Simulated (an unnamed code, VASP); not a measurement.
**Cross-check of LaSbTe between VASP and the unnamed code**

Wanted: the spread between two codes on one cell, functional and k mesh.

Calculated with the unnamed code; plane waves, with VASP 6.6.1 beside it; single point at PBEsol.

**1. The structure**

Symmetry: P4/nmm, No. 129, tetragonal system. The conventional cell has a = 4.410 Å, b = 4.410 Å, c = 9.740 Å, α = 90.00°, β = 90.00°, γ = 90.00°. Nearest to La lie 5 Te at 3.25 to 3.41 Å and 4 Sb at 3.49 Å. Nearest to Te lie 5 La at 3.25 to 3.41 Å. Nearest to Sb lie 4 Sb at 3.12 Å and 4 La at 3.49 Å. Farther neighbours and most contacts between anions are not listed.

As a file:

```cif
data_structure
_symmetry_space_group_name_H-M 'P 1'
_symmetry_Int_Tables_number 1
_cell_length_a 4.4099
_cell_length_b 4.4099
_cell_length_c 9.7400
_cell_angle_alpha 90.000
_cell_angle_beta 90.000
_cell_angle_gamma 90.000
_cell_volume 189.41
loop_
_atom_site_label
_atom_site_type_symbol
_atom_site_fract_x
_atom_site_fract_y
_atom_site_fract_z
_atom_site_occupancy
La1 La 0.50000 0.00000 0.27768 1
La2 La 0.00000 0.50000 0.72232 1
Te3 Te 0.50000 0.00000 0.62747 1
Te4 Te 0.00000 0.50000 0.37253 1
Sb5 Sb 0.50000 0.50000 0.00000 1
Sb6 Sb 0.00000 0.00000 0.00000 1
```

**2. VASP: single point, PBEsol**

With cell and atoms fixed, the geometry can't cause a difference; cores, projectors, grids and the points listed under the comparison can.

Lines of VASP's logs that name or quote its potential files are left out.

Contents of INCAR:

```
SYSTEM = LaSbTe
PREC = Accurate
ENCUT = 400
EDIFF = 1E-05
NELM = 100
ISMEAR = 0
SIGMA = 0.05
LREAL = .FALSE.
ALGO = Normal
GGA = PS
NBANDS = 28
LASPH = .TRUE.
LORBIT = 11
LWAVE = .FALSE.
LCHARG = .FALSE.
KPAR = 8
```

Contents of POSCAR:

```
LaSbTe
1.0
    4.4098685200      0.0000000000      0.0000000000
    0.0000000000      4.4098685200      0.0000000000
    0.0000000000      0.0000000000      9.7399771800
La Te Sb
2 2 2
Direct
    0.5000000000      0.0000000000      0.2776791800
    0.0000000000      0.5000000000      0.7223208200
    0.5000000000      0.0000000000      0.6274666200
    0.0000000000      0.5000000000      0.3725333800
    0.5000000000      0.5000000000      0.0000000000
    0.0000000000      0.0000000000      0.0000000000
```

Contents of KPOINTS:

```
Automatic mesh
0
Gamma
6 6 2
0 0 0
```

The projector-augmented-wave data sets are La, Te and Sb (PBE family, release 64).

Started as:

```bash
$ mpirun -np 8 vasp_std
```

Numbers of over 12 decimals in the logs are rounded to 6 here.

Log:

```text
[banner, memory and clock lines left out]
running    8 mpi-ranks, on    1 nodes
 distrk:  each k-point on    1 cores,    8 groups
 distr:  one band on    1 cores,    1 groups

 POSCAR found type information on POSCAR LaTeSb
 POSCAR found :  3 types and       6 ions
|                                                                             |
|           W    W    AA    RRRRR   N    N  II  N    N   GGGG   !!!           |
|           W    W   A  A   R    R  NN   N  II  NN   N  G    G  !!!           |
|           W    W  A    A  R    R  N N  N  II  N N  N  G       !!!           |
|           W WW W  AAAAAA  RRRRR   N  N N  II  N  N N  G  GGG   !            |
|           WW  WW  A    A  R   R   N   NN  II  N   NN  G    G                |
|           W    W  A    A  R    R  N    N  II  N    N   GGGG   !!!           |
|                                                                             |
|     For optimal performance we recommend to set                             |
|       NCORE = 2 up to number-of-cores-per-socket                            |
|     NCORE specifies how many cores store one orbital (NPAR=cpu/NCORE).      |
|     This setting can greatly improve the performance of VASP for DFT.       |
|     The default, NCORE=1 might be grossly inefficient on modern             |
|     multi-core architectures or massively parallel machines. Do your        |
|     Unfortunately you need to use the default for GW and RPA                |
|     calculations (for HF NCORE is supported but not extensively tested      |
|     yet).                                                                   |
|                                                                             |

|                                                                             |
|               ----> ADVICE to this user running VASP <----                  |
|                                                                             |
|     You enforced a specific xc type in the INCAR file but a different       |
|     [... a line on the potential file left out ...]
|     I HOPE YOU KNOW WHAT YOU ARE DOING!                                     |
|                                                                             |

 LDA part: xc-table for (Slater+PW92), standard interpolation
 POSCAR, INCAR and KPOINTS ok, starting setup
 FFT: planning ... GRIDC
 FFT: planning ... GRID_SOFT
 FFT: planning ... GRID
 WAVECAR not read
 entering main loop
       N       E                     dE             d eps       ncg     rms          rms(c)
DAV:   1     0.398877805345E+03    0.39888E+03   -0.13168E+04  1120   0.143E+03
DAV:   2     0.495639952754E+02   -0.34931E+03   -0.34213E+03  1568   0.310E+02
DAV:   3    -0.274507321796E+02   -0.77015E+02   -0.75279E+02  1768   0.158E+02
DAV:   4    -0.341954536405E+02   -0.67447E+01   -0.66980E+01  2068   0.525E+01
DAV:   5    -0.347492861576E+02   -0.55383E+00   -0.55319E+00  1888   0.125E+01    0.611E+00
DAV:   6    -0.346178317131E+02    0.13145E+00   -0.16586E+00  2096   0.780E+00    0.343E+00
DAV:   7    -0.345869658027E+02    0.30866E-01   -0.48920E-01  1824   0.359E+00    0.852E-01
DAV:   8    -0.345825753320E+02    0.43905E-02   -0.68608E-02  1992   0.189E+00    0.599E-01
DAV:   9    -0.345813221211E+02    0.12532E-02   -0.15683E-02  1920   0.626E-01    0.226E-01
DAV:  10    -0.345816907081E+02   -0.36859E-03   -0.30235E-03  2016   0.313E-01    0.863E-02
DAV:  11    -0.345818085667E+02   -0.11786E-03   -0.46519E-04  2208   0.130E-01    0.492E-02
DAV:  12    -0.345818840324E+02   -0.75466E-04   -0.20509E-04  2008   0.719E-02    0.210E-02
DAV:  13    -0.345818998627E+02   -0.15830E-04   -0.76852E-05  2032   0.415E-02    0.156E-02
DAV:  14    -0.345819020892E+02   -0.22266E-05   -0.72994E-06  1064   0.174E-02
   1 F= -.34581902E+02 E0= -.34580773E+02  d E =-.225816E-02
```

Parts of OUTCAR (step 2):

```text
ion  position               nearest neighbor table
   1  0.500  0.000  0.278-   4 3.25   4 3.25   4 3.25   4 3.25   3 3.41   5 3.49   6 3.49   6 3.49
                             5 3.49
   2  0.000  0.500  0.722-   3 3.25   3 3.25   3 3.25   3 3.25   4 3.41   6 3.49   6 3.49   5 3.49
                             5 3.49
   3  0.500  0.000  0.627-   2 3.25   2 3.25   2 3.25   2 3.25   1 3.41
   4  0.000  0.500  0.373-   1 3.25   1 3.25   1 3.25   1 3.25   2 3.41
   5  0.500  0.500  0.000-   6 3.12   6 3.12   6 3.12   6 3.12   2 3.49   2 3.49   1 3.49   1 3.49

  LATTYP: Found a simple tetragonal cell.
 ALAT       =     4.4098685200
 C/A-ratio  =     2.2086774551

 Subroutine GETGRP returns: Found 16 space group operations
 (whereof  8 operations were pure point group operations)

The static configuration has the point symmetry D_2d.
 The point group associated with its full space group is D_4h.

 Found     20 irreducible k-points:

   k-points           NKPTS =     20   k-points in BZ     NKDIM =     20   number of bands    NBANDS=     28

   dimension x,y,z NGX =    30 NGY =   30 NGZ =   64
   dimension x,y,z NGXF=    60 NGYF=   60 NGZF=  128

   ENCUT  =  400.0 eV  29.40 Ry    5.42 a.u.   7.19  7.19 15.88*2*pi/ulx,y,z

   NELECT =      44.0000    total number of electrons

 k-points in reciprocal lattice and weights: Automatic mesh
   0.00000000  0.00000000  0.00000000       0.014
   0.16666667  0.00000000  0.00000000       0.056
   0.33333333  0.00000000  0.00000000       0.056
   0.50000000  0.00000000  0.00000000       0.028
   0.16666667  0.16666667  0.00000000       0.056
   0.33333333  0.16666667  0.00000000       0.111
   0.50000000  0.16666667  0.00000000       0.056
   0.33333333  0.33333333  0.00000000       0.056
   0.50000000  0.33333333  0.00000000       0.056
[...]
0.50000000  0.33333333  0.50000000       0.056
   0.50000000  0.50000000  0.50000000       0.014

 average (electrostatic) potential at core
       1 -96.8322       2 -96.8322       3 -86.2572       4 -86.2572       5 -84.9809
       6 -84.9809

 E-fermi :   7.0660

 k-point     1 :       0.0000    0.0000    0.0000
  band No.  band energies     occupation
    ...
     18       5.4116      2.00000
     19       6.3712      2.00000
     20       6.5643      2.00000
     21       6.5643      2.00000
     22       7.0684      0.94539
     23       7.3358      0.00000
     24       8.7885      0.00000
     25       8.9403      0.00000
     26       9.1741      0.00000
     27       9.1917      0.00000
    ...

 k-point     2 :       0.1667    0.0000    0.0000
  band No.  band energies     occupation
    ...
     17       5.2157      2.00000
     18       5.2741      2.00000
     19       5.5806      2.00000
     20       6.1189      2.00000
     21       6.6646      2.00000
     22       7.0924      0.45472
     23       7.9577      0.00000
     24       8.6656      0.00000
     25       8.9133      0.00000
     26       8.9167      0.00000
    ...

 k-point     3 :       0.3333    0.0000    0.0000
  band No.  band energies     occupation
    ...
     18       5.3084      2.00000
     19       5.4294      2.00000
     20       5.8850      2.00000
     21       6.4285      2.00000
     22       6.7313      2.00000
     23       7.8220      0.00000
     24       8.2728      0.00000
     25       8.8599      0.00000
     26       8.9159      0.00000
     27       9.1857      0.00000
    ...

  Total       -2.9415491     -2.9415491     -3.7686316      0.0000000      0.0000000     -0.0000000
  in kB      -24.8815522    -24.8815522    -31.8775577      0.0000000      0.0000000     -0.0000000
  external PRESSURE =     -27.2135540 kB  Pullay stress =       0.0000000 kB

  energy-cutoff  :      400.00
  volume of cell :      189.41
      direct lattice vectors                 reciprocal lattice vectors
     4.409868520  0.000000000  0.000000000     0.226764130  0.000000000  0.000000000
     0.000000000  4.409868520  0.000000000     0.000000000  0.226764130  0.000000000
     0.000000000  0.000000000  9.739977180     0.000000000  0.000000000  0.102669645

 POSITION                                       TOTAL-FORCE (eV/Angst)
 -----------------------------------------------------------------------------------
      2.20493      0.00000      2.70459         0.000000     -0.000000     -0.095653
      0.00000      2.20493      7.03539        -0.000000     -0.000000      0.095653
      2.20493      0.00000      6.11151        -0.000000      0.000000      0.009911
      0.00000      2.20493      3.62847         0.000000     -0.000000     -0.009911
      2.20493      2.20493      0.00000         0.000000      0.000000      0.000000
      0.00000      0.00000      0.00000         0.000000     -0.000000      0.000000
 -----------------------------------------------------------------------------------
    total drift:                                0.000000      0.000000     -0.000000

  FREE ENERGIE OF THE ION-ELECTRON SYSTEM (eV)
  ---------------------------------------------------
  free  energy   TOTEN  =       -34.5819020892 eV

  energy  without entropy=      -34.5796439288  energy(sigma->0) =      -34.58077301

 total charge
# of ion       s       p       d       f       tot
--------------------------------------------------
    1        2.024   5.630   0.664   0.145   8.463
    2        2.024   5.630   0.664   0.145   8.463
    3        1.351   2.087   0.016   0.000   3.454
    4        1.351   2.087   0.016   0.000   3.454
    5        1.181   1.199   0.027   0.000   2.407
    6        1.181   1.199   0.027   0.000   2.407
--------------------------------------------------
tot          9.111  17.832   1.414   0.290  28.647

[... 3 further parts left out ...]
```

The k-mesh is coarse for a metal.

The run ends at a pressure of -2.72 GPa, with forces up to 0.096 eV/Å.

**3. The unnamed code: single point, PBEsol**

The unnamed code runs on its default PAW (the set named soft_2) files.

The same cell, functional, mesh and smearing now go to the unnamed code, which takes its cutoff from its data sets.

Contents of input.yaml:

```yaml
crystal:
  lattice:
    - [4.40986852, 0.0, 0.0]
    - [0.0, 4.40986852, 0.0]
    - [0.0, 0.0, 9.73997718]
  atoms:
    - { symbol: La, position: [0.5, 0.0, 0.27767918] }
    - { symbol: La, position: [0.0, 0.5, 0.72232082] }
    - { symbol: Te, position: [0.5, 0.0, 0.62746662] }
    - { symbol: Te, position: [0.0, 0.5, 0.37253338] }
    - { symbol: Sb, position: [0.5, 0.5, 0.0] }
    - { symbol: Sb, position: [0.0, 0.0, 0.0] }
hamiltonian:
  xc: pbesol
  pseudopotentials: { kind: paw }
kpoints:
  mp_grid: { grid: [6, 6, 2] }
scf:
  occupations: { method: gaussian, width: 0.05 }
  n_extra_bands: 5
output:
  forces: true
  stress: true
  eigenvalues: true
```

Started as:

```bash
$ dft run input.yaml --threads 4 --pin off --max-ram 9216MiB --backend cpu --events-out ev --progress --plain --runs-dir out
```

Log:

```text
scf.n_extra_bands = 5 over 42 filled bands (N_el = 84.0): the run solves 47 bands
Engine: dft, x86_64-unknown-linux-gnu
Pseudopotentials: kind: paw
Pseudopotential: La, paw, valence charge 11, recommended cutoff 420 eV (normal), La.paw
Pseudopotential: Te, paw, valence charge 16, recommended cutoff 420 eV (normal), Te.paw
Pseudopotential: Sb, paw, valence charge 15, recommended cutoff 420 eV (normal), Sb.paw
Functional definition: PBEsol
  exchange = pbesol_x
  correlation = pbesol_c
Crystal: 6 atoms, lattice volume = 189.413 Å³
Basis set: ecut = 420 eV, 3729 PW (Γ), exchange–correlation on 60×60×144 points (8 copies of the dense FFT grid, shifted against one another)
Bands: 47, of which v1, the nominal top of the filled ones, is band 42 counted from 1 (41 counted from 0)
Symmetry: 16 space group operations
Space group: P4/nmm (ITA 129), of the structure as read, at distance tolerance 5.7e-5 Å
k-points: 20 of 72
Non-local potential: La, projectors of the file, l = 0: 3, l = 1: 2, l = 2: 2, l = 3: 3
Non-local potential: Te, projectors of the file, l = 0: 2, l = 1: 2, l = 2: 2, l = 3: 2
Non-local potential: Sb, projectors of the file, l = 0: 2, l = 1: 2, l = 2: 2, l = 3: 2
PAW form: soft (Blöchl's): semilocal exchange-correlation on the pseudo side does not see the compensation charge
PAW frozen core: La, regenerated for the run's functional, and the local potential with it (the file was generated under x = pbe(κ = 0.804, μ = 0.219515), c = pbe(β = 0.066725))
PAW frozen core: Te, regenerated for the run's functional, and the local potential with it (the file was generated under x = pbe(κ = 0.804, μ = 0.219515), c = pbe(β = 0.066725))
PAW frozen core: Sb, regenerated for the run's functional, and the local potential with it (the file was generated under x = pbe(κ = 0.804, μ = 0.219515), c = pbe(β = 0.066725))
PAW one-centre angular grid: La, 590 points (default); XC on 64 Gauss nodes
PAW one-centre angular grid: Te, 590 points (default); XC on 64 Gauss nodes
PAW one-centre angular grid: Sb, 590 points (default); XC on 64 Gauss nodes
Initial density: superposition of atomic densities (neutral atoms: chi_scale 0, normalization atom), corrected by the library's trained network
Initial wavefunctions: pseudopotential atomic-orbital guess
Functional: x = pbesol(κ = 0.804, μ = 0.123457), c = pbesol(β = 0.046)
SCF iter   1: F=—  HF=-38949.476026 eV  |F-HF|=—  |Δ(HF+E_count)|=         —  Δρ=4.06e-3  dr2=7.65e-2  ethr=1.77e-3  ⟨swp⟩=8.8  Hψ=3923  notcnv=0
preconditioner: auto → Kerker (q_TF=auto, 2.383 Å⁻¹)  [metal: Δε(μ)=0.022 eV  Ē_g=9.502 eV  σ=0.050 eV  W_gap=0.25  n_scr=38 (ndim 8)  ℏωp=17.1 eV  f_vac=0.000  D(μ)=2.62/eV (n_scr^D=16)]
SCF iter   2: F=—  HF=-38949.467718 eV  |F-HF|=—  |Δ(HF+E_count)|=   8.31e-3  Δρ=2.44e-3  dr2=3.32e-2  ethr=9.11e-5  ⟨swp⟩=3.1  Hψ=1616  notcnv=0  defer=13
SCF iter   3: F=—  HF=-38949.466293 eV  |F-HF|=—  |Δ(HF+E_count)|=   1.42e-3  Δρ=7.16e-4  dr2=3.43e-3  ethr=3.95e-5  ⟨swp⟩=2.9  Hψ=1700  notcnv=0  defer=13
SCF iter   4: F=—  HF=-38949.465601 eV  |F-HF|=—  |Δ(HF+E_count)|=   6.92e-4  Δρ=3.21e-4  dr2=1.34e-3  ethr=4.08e-6  ⟨swp⟩=2.6  Hψ=1783  notcnv=0  defer=13
SCF iter   5: F=—  HF=-38949.465402 eV  |F-HF|=—  |Δ(HF+E_count)|=   1.99e-4  Δρ=1.38e-4  dr2=1.42e-4  ethr=1.60e-6  ⟨swp⟩=2.0  Hψ=1049  notcnv=0  defer=13
SCF iter   6: F=—  HF=-38949.465389 eV  |F-HF|=—  |Δ(HF+E_count)|=   1.22e-5  Δρ=3.58e-5  dr2=4.57e-6  ethr=1.70e-7  ⟨swp⟩=2.1  Hψ=1317  notcnv=0  defer=13
SCF iter   7: F=—  HF=-38949.465376 eV  |F-HF|=—  |Δ(HF+E_count)|=   1.39e-5  Δρ=1.52e-5  dr2=6.75e-7  ethr=5.44e-9  ⟨swp⟩=2.2  Hψ=1519  notcnv=0  defer=13
SCF iter   8: F=-38949.465375 eV  HF=-38949.465375 eV  |F-HF|=3.84e-8  |Δ(HF+E_count)|=   1.28e-7  Δρ=4.90e-6  dr2=9.56e-8  ethr=1.19e-10  ⟨swp⟩=15.4  Hψ=4921  notcnv=0
SCF 1 converged in 8 iterations: F = -38949.465375 eV  dr2 = 9.56e-8
  greatest PAW one-centre occupation: 0.998 electrons in one spin orbital (limit 2), on the Te atom at site 3 (counted from 0), in its partial waves of l = 2
SCF converged after 8 iterations
Free energy (F): -38949.465375 eV
Harris-Foulkes:  -38949.465375 eV  (|F-HF|=3.84e-8)
Internal energy: -38949.463167 eV  (E = F + TS)
E sigma→0 (E₀):  -38949.464271 eV
Entropy (-TS):   -0.002208 eV (-0.368 meV/atom)
Fermi energy:    10.189976 eV
--- Per-component energies (eV) ---
  E_band       = -871.165207
  E_kinetic    = 1158.977712
  E_local      = -6328.180101  (includes V_loc(G=0)·N_el)
  E_nonlocal   = 309.489881
  E_hartree    = 3284.856379
  E_xc         = -798.862623
  E_vxc        = -696.836846  (∫ρ·V_xc dr)
  E_paw        = -28829.664555  (= ΣΔE_a)
  E_vpaw       = -1884.323693  (= ΣTr[D̂ρ^β])
  E_aug_tail   = -0.000374  (compensation charges beyond the density's cutoff)
  E_ewald      = -7747.831849
  E_core_change = 1.752363  (= ΣΔE_core)
  E_smearing   = -0.002208  (= −TS)
  E_closure    = -0.000000  (closes the sum)
  Σ components = -38949.465375   (vs F -38949.465375, Δ=0.00e0)
--- Forces (eV/Å), atoms counted from 1 ---
  atom   1  La     0.00000000     0.00000000    -0.08643720
  atom   2  La     0.00000000     0.00000000     0.08643720
  atom   3  Te     0.00000000     0.00000000     0.01435732
  atom   4  Te     0.00000000     0.00000000    -0.01435732
  atom   5  Sb     0.00000000     0.00000000    -0.00000000
  atom   6  Sb     0.00000000     0.00000000     0.00000000
  max |Σ_I F_I| component: 0.00e0 eV/Å
--- Stress (GPa, compression-positive) ---
       -2.495327       0.000000       0.000000
        0.000000      -2.495327       0.000000
        0.000000       0.000000      -3.164118
  P = ⅓ Tr σ = -2.7183 GPa (-27.183 kbar)
--- Band table (eV; the first three rows and the last of 20) ---
  k-point 0: bands = [... 38 lower, 9.5059, 9.6841, 9.6841, 10.1952, 10.4716, 11.9026, 11.9856, 12.1969, ... 1 higher]
  k-point 1: bands = [... 38 lower, 8.9838, 9.3872, 9.7030, 9.7030, 10.8567, 11.6843, 12.0973, 12.2284, ... 1 higher]
  k-point 2: bands = [... 38 lower, 8.7101, 9.2436, 9.7909, 10.2165, 11.0824, 11.7631, 12.0040, 12.0094, ... 1 higher]
  k-point 19: bands = [... 38 lower, 8.7634, 8.7634, 8.8659, 8.8659, 12.1152, 12.1152, 12.1770, 12.1770, ... 1 higher]
```

Run time: 2.1 s. Hardware: 4 threads of Intel Xeon 6975P-C (Granite Rapids), shared host; peak memory 0.71 GiB.

In the SCF lines HF is the Harris–Foulkes energy and dr2 the Hartree energy of the density residual, in eV; the loop may stop once dr2 is under the threshold and the program's other checks hold. Hψ counts applications of the Hamiltonian.

The run ends at a pressure of -2.72 GPa, with forces up to 0.086 eV/Å.

**4. Side by side**

Known differences besides the PAW data sets themselves: the data sets hold 84 valence electrons in the unnamed code (default PAW (the set named soft_2) files) and 44 in VASP; the cutoff is 420 eV in the unnamed code and 400 eV in VASP; the unnamed code makes its cores anew for this functional, VASP keeps those of its PBE data sets. Total energies have different zeros and are not compared.

The two programs side by side:

| quantity | unnamed code | VASP | difference |
| --- | --- | --- | --- |
| pressure (GPa) | -2.72 | -2.72 | 0.00 |

Forces (eV/Å; atoms numbered as in POSCAR):

| atom | unnamed code x, y, z | VASP x, y, z |
| --- | --- | --- |
| La1 | 0.000, 0.000, -0.086 | 0.000, 0.000, -0.096 |
| La2 | 0.000, 0.000, 0.086 | 0.000, 0.000, 0.096 |
| Te3 | 0.000, 0.000, 0.014 | 0.000, 0.000, 0.010 |
| Te4 | 0.000, 0.000, -0.014 | 0.000, 0.000, -0.010 |
| Sb5 | 0.000, 0.000, 0.000 | 0.000, 0.000, 0.000 |
| Sb6 | 0.000, 0.000, 0.000 | 0.000, 0.000, 0.000 |

The forces differ by 3.4 meV/Å r.m.s., which is 10.6 % of the r.m.s. force of 0.03 eV/Å (both taken over all components). The unnamed code's pressure holds a Pulay correction of 0.02 GPa; VASP's holds none.

**5. What came out**

```
r.m.s. force difference (single point, PBEsol) : 3.4 meV/Å
```

What this shows: The r.m.s. force difference is 3.4 meV/Å (single point, PBEsol), within the 12 meV/Å picked in this series as the mark of a large difference. How closely two codes agree says nothing of how well the functional describes the real material.

[Lines on the potential files, build, host, timing and source positions are cut from VASP's logs without a mark.]

[Logs are printed without paths, hosts, clocks, repeated set-up lines and the standing remarks that a program may print on its own settings, such as how far it seeks lower states.]

[Hosts, paths, dates, database ids (printed as entryN), source tags and the programs' standing remarks are cut or masked in the printed files.]
